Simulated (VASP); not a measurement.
# KRuO3 (Pm-3m) in VASP: a series of runs

KRuO3 is run at these levels: PBEsol; tasks: single point.

All numbers are computed with VASP 6.6.1; they aren't measurements. Logs are shortened: lines on timing, memory, paths and dates and some standing lists are left out, and cuts for length are marked.

## Step 1: The cell of the first run

The structure is cubic, space group Pm-3m (No. 221). Conventional cell: a = 3.886 Å, b = 3.886 Å, c = 3.886 Å, α = 90.00°, β = 90.00°, γ = 90.00°. Within 3.6 Å of K (site symmetry m-3m) lie 12 O at 2.75 Å and 8 Ru at 3.37 Å. Within 2.6 Å of Ru (site symmetry m-3m) lie 6 O at 1.94 Å. O (site symmetry 4/mmm) has 2 Ru at 1.94 Å within 2.6 Å.

## Step 2: Single point, PBEsol

INCAR

```
PREC     = Accurate       # precision mode
ENCUT    = 600            # plane-wave cutoff, eV
EDIFF    = 1E-6           # SCF threshold, eV
ISMEAR   = 1              # smearing method
SIGMA    = 0.1            # smearing width, eV
LREAL    = False          # projectors in reciprocal space
LASPH    = True           # aspherical terms in the spheres
NELM     = 120            # most SCF steps
ALGO     = Normal         # electronic algorithm
ISIF     = 2              # what is computed and relaxed
LWAVE    = False          # write WAVECAR
LCHARG   = False          # write CHGCAR
GGA      = PS             # functional
NBANDS   = 28             # bands
GGA_COMPAT= False
```

KPOINTS

```
Automatic mesh
0
Gamma
  6 6 6
```

POSCAR

```
KRuO3
1.0
    3.8860399601      0.0000000000      0.0000000000
    0.0000000000      3.8860399601      0.0000000000
    0.0000000000      0.0000000000      3.8860399601
K Ru O
1 1 3
Direct
    0.5000000000      0.5000000000      0.5000000000
    0.0000000000      0.0000000000      0.0000000000
    0.0000000000      0.0000000000      0.5000000000
    0.0000000000      0.5000000000      0.0000000000
    0.5000000000      0.0000000000      0.0000000000
```

Potentials or basis: VASP PAW PBE potentials, release 64 (K_sv, Ru_pv, O).

The run is started by

```console
cat potpaw_PBE.64/K_sv/POTCAR potpaw_PBE.64/Ru_pv/POTCAR potpaw_PBE.64/O/POTCAR > POTCAR
mpirun -np 1 vasp_std > vasp.out
```

OUTCAR:

```text
PREC = Accurate
   ENCUT = 600
   EDIFF = 1E-6
   ISMEAR = 1
   LREAL = False
   LASPH = True
   NELM = 120
   ISIF = 2
   GGA = PS

 ion  position               nearest neighbor table
   1  0.500  0.500  0.500-   3 2.75   4 2.75   5 2.75   4 2.75   5 2.75   3 2.75   5 2.75   5 2.75
                             3 2.75   4 2.75   4 2.75   3 2.75   2 3.37   2 3.37   2 3.37   2 3.37
   2  0.000  0.000  0.000-   3 1.94   4 1.94   5 1.94   3 1.94   4 1.94   5 1.94   1 3.37   1 3.37
                             1 3.37   1 3.37   1 3.37   1 3.37   1 3.37   1 3.37
   3  0.000  0.000  0.500-   2 1.94   2 1.94   1 2.75   1 2.75   1 2.75   1 2.75
   4  0.000  0.500  0.000-   2 1.94   2 1.94   1 2.75   1 2.75   1 2.75   1 2.75
   5  0.500  0.000  0.000-   2 1.94   2 1.94   1 2.75   1 2.75   1 2.75   1 2.75

  LATTYP: Found a simple cubic cell.
 ALAT       =     3.8860399601

  Lattice vectors:

 A1 = (   3.8860399601,   0.0000000000,   0.0000000000)
 A2 = (   0.0000000000,   3.8860399601,   0.0000000000)
 A3 = (   0.0000000000,   0.0000000000,   3.8860399601)

Analysis of symmetry for initial positions (statically):
=====================================================================
 Subroutine PRICEL returns:
 Original cell was already a primitive cell.

 Routine SETGRP: Setting up the symmetry group for a
 simple cubic supercell.

 Subroutine GETGRP returns: Found 48 space group operations
 (whereof 48 operations were pure point group operations)
 out of a pool of 48 trial point group operations.

The static configuration has the point symmetry O_h .

Analysis of symmetry for dynamics (positions and initial velocities):
=====================================================================
 Subroutine PRICEL returns:
 Original cell was already a primitive cell.

 Routine SETGRP: Setting up the symmetry group for a
 simple cubic supercell.

 Subroutine GETGRP returns: Found 48 space group operations
 (whereof 48 operations were pure point group operations)
 out of a pool of 48 trial point group operations.

The dynamic configuration has the point symmetry O_h .

 Subroutine INISYM returns: Found 48 space group operations
 (whereof 48 operations are pure point group operations),
 and found     1 'primitive' translations

----------------------------------------------------------------------------------------

                                     Primitive cell

[... 91 lines left out ...]
   EDIFF  = 0.1E-05   stopping-criterion for ELM
   LREAL  =      F    real-space projection
   EDIFFG = 0.1E-04   stopping-criterion for IOM
   NSW    =      0    number of steps for IOM
   IBRION =     -1    ionic relax: 0-MD 1-quasi-New 2-CG
   NFREE  =      0    steps in history (QN), initial steepest desc. (CG)
   ISIF   =      2    stress and relaxation
   ISYM   =      2    0-nonsym 1-usesym 2-fastsym
   POTIM  = 0.5000    time-step for ionic-motion
   TEBEG  =    0.0;   TEEND  =   0.0 temperature during run
   PSTRESS=    0.0 pullay stress
   NELECT =      41.0000    total number of electrons
   NUPDOWN=      -1.0000    fix difference up-down
   EMIN   =  10.00;   EMAX   =-10.00  energy-range for DOS
   EFERMI =   0.00;   METHOD = LEGACY
   ISMEAR =     1;   SIGMA  =   0.10  broadening in eV -4-tet -1-fermi 0-gaus
   EFERMI_NEDOS =   21; number of points for ismear=-14 and -15
   IALGO  =     38    algorithm
   IMIX   =      4    mixing-type and parameters
     AMIX     =   0.40;   BMIX     =  1.00
     AMIX_MAG =   1.60;   BMIX_MAG =  1.00
  volume/ion in A,a.u.               =      11.74        79.20
  Fermi-wavevector in a.u.,A,eV,Ry     =   1.452654  2.745118 28.711064  2.110204
  Thomas-Fermi vector in A             =   2.570011
   LORBIT       =      0    0 simple, 1 ext, 2 COOP (PROOUT), +10 PAW based schemes
   GGA     = PS    functional components
   LHFCALC =     F    Hartree Fock is set to
   AEXX    =    0.0000 exact exchange contribution
   IVDW    =     0    specifies the selected vdW correction
   LEPSILON=     F    determine dielectric tensor
   LRPA    =     F    only Hartree local field effects (RPA)
 non-spin polarized calculation
 Methfessel and Paxton  Order N= 1 SIGMA  =   0.10
  energy-cutoff  :      600.00
  volume of cell :       58.68
 maximum number of plane-waves:      1980
 NGX is ok and might be reduce to    32
   NGX = 15   NGY = 15   NGZ = 15

 number of electron      40.9999982 magnetization

 Free energy of the ion-electron system (eV)
  ---------------------------------------------------
  ext. energy  EPLUGINS =         0.00000000
  ---------------------------------------------------
  free energy    TOTEN  =       -33.04928120 eV

  energy without entropy =      -33.03987429  energy(sigma->0) =      -33.04614557

 E-fermi :   4.3755     XC(G=0): -11.5482

 val. band max:        4.3276322482   @ k =   0.3333   0.1667   0.0000
 cond. band min:       4.3826505567   @ k =   0.0000   0.0000   0.0000
 fundamental gap:      0.0550183085
 Fermi energy:         4.3755110185

 k-point     1 :       0.0000    0.0000    0.0000
  band No.  band energies     occupation
      1     -40.3301      2.00000
      2     -40.3301      2.00000
      3     -40.3301      2.00000
      4     -23.6991      2.00000
      5     -14.6384      2.00000
      6     -13.8541      2.00000
[... 609 lines left out ...]
     27      12.3770      0.00000
     28      12.3770      0.00000

------------------------ aborting loop because EDIFF is reached ----------------------------------------

  FORCE on cell =-STRESS in cart. coord.  units (eV):
  Direction    XX          YY          ZZ          XY          YZ          ZX
  --------------------------------------------------------------------------------------
  -------------------------------------------------------------------------------------
  Total       -1.3641943     -1.3641943     -1.3641943      0.0000000      0.0000000     -0.0000000
  in kB      -37.2447457    -37.2447457    -37.2447457      0.0000000      0.0000000     -0.0000000
  external PRESSURE =     -37.2447457 kB  Pullay stress =       0.0000000 kB

 VOLUME and BASIS-vectors are now :
 -----------------------------------------------------------------------------
  energy-cutoff  :      600.00
  volume of cell :       58.68
      direct lattice vectors                 reciprocal lattice vectors
     3.886039960  0.000000000  0.000000000     0.257331373  0.000000000  0.000000000
     0.000000000  3.886039960  0.000000000     0.000000000  0.257331373  0.000000000
     0.000000000  0.000000000  3.886039960     0.000000000  0.000000000  0.257331373

 POSITION                                       TOTAL-FORCE (eV/Angst)
 -----------------------------------------------------------------------------------
      1.94302      1.94302      1.94302         0.000000      0.000000      0.000000
      0.00000      0.00000      0.00000         0.000000      0.000000      0.000000
      0.00000      0.00000      1.94302         0.000000      0.000000      0.000000
      0.00000      1.94302      0.00000         0.000000      0.000000      0.000000
      1.94302      0.00000      0.00000         0.000000      0.000000      0.000000
 -----------------------------------------------------------------------------------
    total drift:                                0.000000      0.000000     -0.000000

  FREE ENERGIE OF THE ION-ELECTRON SYSTEM (eV)
  ---------------------------------------------------
  free  energy   TOTEN  =       -33.0492812011 eV

  energy  without entropy=      -33.0398742939  energy(sigma->0) =      -33.04614557
```

OSZICAR:

```text
N       E                     dE             d eps       ncg     rms          rms(c)
DAV:   1     0.409490580716E+03    0.40949E+03   -0.24581E+04  1120   0.163E+03
DAV:   2    -0.145511422559E+02   -0.42404E+03   -0.41038E+03  1228   0.450E+02
DAV:   3    -0.410501143557E+02   -0.26499E+02   -0.26222E+02  1380   0.109E+02
DAV:   4    -0.420115016872E+02   -0.96139E+00   -0.95914E+00  1792   0.152E+01
DAV:   5    -0.420196476020E+02   -0.81459E-02   -0.81446E-02  1400   0.130E+00    0.398E+01
DAV:   6    -0.352848679616E+02    0.67348E+01   -0.63154E+01  1224   0.534E+01    0.166E+01
DAV:   7    -0.334490164784E+02    0.18359E+01   -0.16350E+01  1220   0.331E+01    0.112E+01
DAV:   8    -0.330528385674E+02    0.39618E+00   -0.13460E+00  1276   0.107E+01    0.243E+00
DAV:   9    -0.330507630213E+02    0.20755E-02   -0.66944E-02  1384   0.186E+00    0.850E-01
DAV:  10    -0.330495397512E+02    0.12233E-02   -0.60780E-03  1440   0.715E-01    0.370E-01
DAV:  11    -0.330492853630E+02    0.25439E-03   -0.12646E-03  1336   0.218E-01    0.979E-02
DAV:  12    -0.330492933610E+02   -0.79980E-05   -0.10317E-04  1492   0.790E-02    0.324E-02
DAV:  13    -0.330492801427E+02    0.13218E-04   -0.38294E-05  1284   0.409E-02    0.786E-03
DAV:  14    -0.330492811705E+02   -0.10278E-05   -0.27892E-06  1168   0.131E-02    0.505E-03
DAV:  15    -0.330492812011E+02   -0.30639E-07   -0.58763E-07   788   0.737E-03
   1 F= -.33049281E+02 E0= -.33046146E+02  d E =-.940691E-02
```

Wall time 44 s (1 thread of Intel Xeon (Emerald Rapids), shared host); peak memory 0.19 GiB.

What came out:

```yaml
Free_energy: -33.0493 eV
Pressure: -3.7 GPa
Band_gap_on_the_k_mesh: zero (an odd number of electrons rules out a gap without spin polarisation)
```

Levels at points of the mesh, in eV from the Fermi level:
| k point | band 17 | band 18 | band 19 | band 20 | band 21 | band 22 | band 23 | band 24 |
| --- | --- | --- | --- | --- | --- | --- | --- | --- |
| (0.00, 0.00, 0.00) | -2.38 | -2.38 | -2.38 | -2.01 | -2.01 | -2.01 | 0.01 | 0.01 |
| (0.50, 0.00, 0.00) | -2.89 | -2.77 | -2.31 | -2.31 | 0.01 | 0.42 | 0.42 | 3.49 |
| (0.50, 0.50, 0.00) | -2.75 | -2.75 | -1.29 | 0.36 | 0.36 | 0.81 | 1.66 | 6.19 |
| (0.50, 0.50, 0.50) | -1.24 | -1.24 | -1.24 | 1.02 | 1.02 | 1.02 | 6.19 | 6.19 |

Caveat: the cell stands under tension; the PAW data sets were made with another functional, which shifts forces and pressure a little; an odd number of electrons without spin polarisation forces a metal; a magnetic or distorted state may lie lower.

## Step 3: Single point, PBEsol

This run uses another cell than the first one, of 11.49 Å³/atom.

INCAR

```
  PREC = Accurate
  ENCUT = 600
  EDIFF = 1E-6
  ISMEAR = 1
  SIGMA = 0.1
  LREAL = F
  LASPH = T
  NELM = 120
  ALGO = Normal
  ISIF = 2
  LWAVE = F
  LCHARG = F
  GGA = PS
  NBANDS = 28
  GGA_COMPAT = F
```

KPOINTS is that of step 2.

POSCAR, as its differences from that of step 2:

```diff
@@ -2,5 +2,5 @@
 1.0
-    3.8860399601      0.0000000000      0.0000000000
-    0.0000000000      3.8860399601      0.0000000000
-    0.0000000000      0.0000000000      3.8860399601
+    3.8588639663      0.0000000000      0.0000000000
+    0.0000000000      3.8588639663      0.0000000000
+    0.0000000000      0.0000000000      3.8588639663
 K Ru O
```

Potentials or basis: VASP PAW PBE potentials, release 64 (K_sv, Ru_pv, O).

The run is started by

```console
cat potpaw_PBE.64/K_sv/POTCAR potpaw_PBE.64/Ru_pv/POTCAR potpaw_PBE.64/O/POTCAR > POTCAR
mpirun -np 1 vasp_std > vasp.out
```

OUTCAR:

```text
PREC = Accurate
   ENCUT = 600
   EDIFF = 1E-6
   ISMEAR = 1
   LREAL = F
   LASPH = T
   NELM = 120
   ISIF = 2
   GGA = PS

 ion  position               nearest neighbor table
   1  0.500  0.500  0.500-   3 2.73   4 2.73   5 2.73   4 2.73   5 2.73   3 2.73   5 2.73   5 2.73
                             3 2.73   4 2.73   4 2.73   3 2.73   2 3.34   2 3.34   2 3.34   2 3.34
   2  0.000  0.000  0.000-   3 1.93   4 1.93   5 1.93   3 1.93   4 1.93   5 1.93   1 3.34   1 3.34
                             1 3.34   1 3.34   1 3.34   1 3.34   1 3.34   1 3.34
   3  0.000  0.000  0.500-   2 1.93   2 1.93   1 2.73   1 2.73   1 2.73   1 2.73
   4  0.000  0.500  0.000-   2 1.93   2 1.93   1 2.73   1 2.73   1 2.73   1 2.73
   5  0.500  0.000  0.000-   2 1.93   2 1.93   1 2.73   1 2.73   1 2.73   1 2.73

  LATTYP: Found a simple cubic cell.
 ALAT       =     3.8588639663

  Lattice vectors:

 A1 = (   3.8588639663,   0.0000000000,   0.0000000000)
 A2 = (   0.0000000000,   3.8588639663,   0.0000000000)
 A3 = (   0.0000000000,   0.0000000000,   3.8588639663)

Analysis of symmetry for initial positions (statically):
=====================================================================
[... 177 lines left out ...]
 cond. band min:       4.6345598764   @ k =   0.3333   0.1667   0.1667
 fundamental gap:      0.0669189543
 Fermi energy:         4.6228122272

 k-point     1 :       0.0000    0.0000    0.0000
  band No.  band energies     occupation
      1     -40.1699      2.00000
      2     -40.1699      2.00000
      3     -40.1699      2.00000
      4     -23.4837      2.00000
      5     -14.5308      2.00000
      6     -13.7441      2.00000
[... 609 lines left out ...]
     27      12.6328      0.00000
     28      12.6328      0.00000

------------------------ aborting loop because EDIFF is reached ----------------------------------------

  FORCE on cell =-STRESS in cart. coord.  units (eV):
  Direction    XX          YY          ZZ          XY          YZ          ZX
  --------------------------------------------------------------------------------------
  -------------------------------------------------------------------------------------
  Total       -0.1111367     -0.1111367     -0.1111367      0.0000000      0.0000000     -0.0000000
  in kB       -3.0987729     -3.0987729     -3.0987729      0.0000000      0.0000000     -0.0000000
  external PRESSURE =      -3.0987729 kB  Pullay stress =       0.0000000 kB

 VOLUME and BASIS-vectors are now :
 -----------------------------------------------------------------------------
  energy-cutoff  :      600.00
  volume of cell :       57.46
      direct lattice vectors                 reciprocal lattice vectors
     3.858863966  0.000000000  0.000000000     0.259143626  0.000000000  0.000000000
     0.000000000  3.858863966  0.000000000     0.000000000  0.259143626  0.000000000
     0.000000000  0.000000000  3.858863966     0.000000000  0.000000000  0.259143626

 POSITION                                       TOTAL-FORCE (eV/Angst)
 -----------------------------------------------------------------------------------
      1.92943      1.92943      1.92943         0.000000      0.000000      0.000000
      0.00000      0.00000      0.00000         0.000000      0.000000      0.000000
      0.00000      0.00000      1.92943         0.000000      0.000000      0.000000
      0.00000      1.92943      0.00000         0.000000      0.000000      0.000000
      1.92943      0.00000      0.00000         0.000000      0.000000      0.000000
 -----------------------------------------------------------------------------------
    total drift:                                0.000000      0.000000     -0.000000

  FREE ENERGIE OF THE ION-ELECTRON SYSTEM (eV)
  ---------------------------------------------------
  free  energy   TOTEN  =       -33.0623642093 eV

  energy  without entropy=      -33.0559587963  energy(sigma->0) =      -33.06022907
```

Wall time 39 s (1 thread of Intel Xeon 8481C, shared host); peak memory 0.2 GiB.

What came out:

- Free energy: -33.0624 eV
- Pressure: -0.3 GPa
- Band gap on the k mesh: zero (an odd number of electrons rules out a gap without spin polarisation)

Caveat: the PAW data sets were made with another functional, which shifts forces and pressure a little; an odd number of electrons without spin polarisation forces a metal; a magnetic or distorted state may lie lower.

The gap in the log of VASP goes by the Fermi energy; the results here count the filled bands.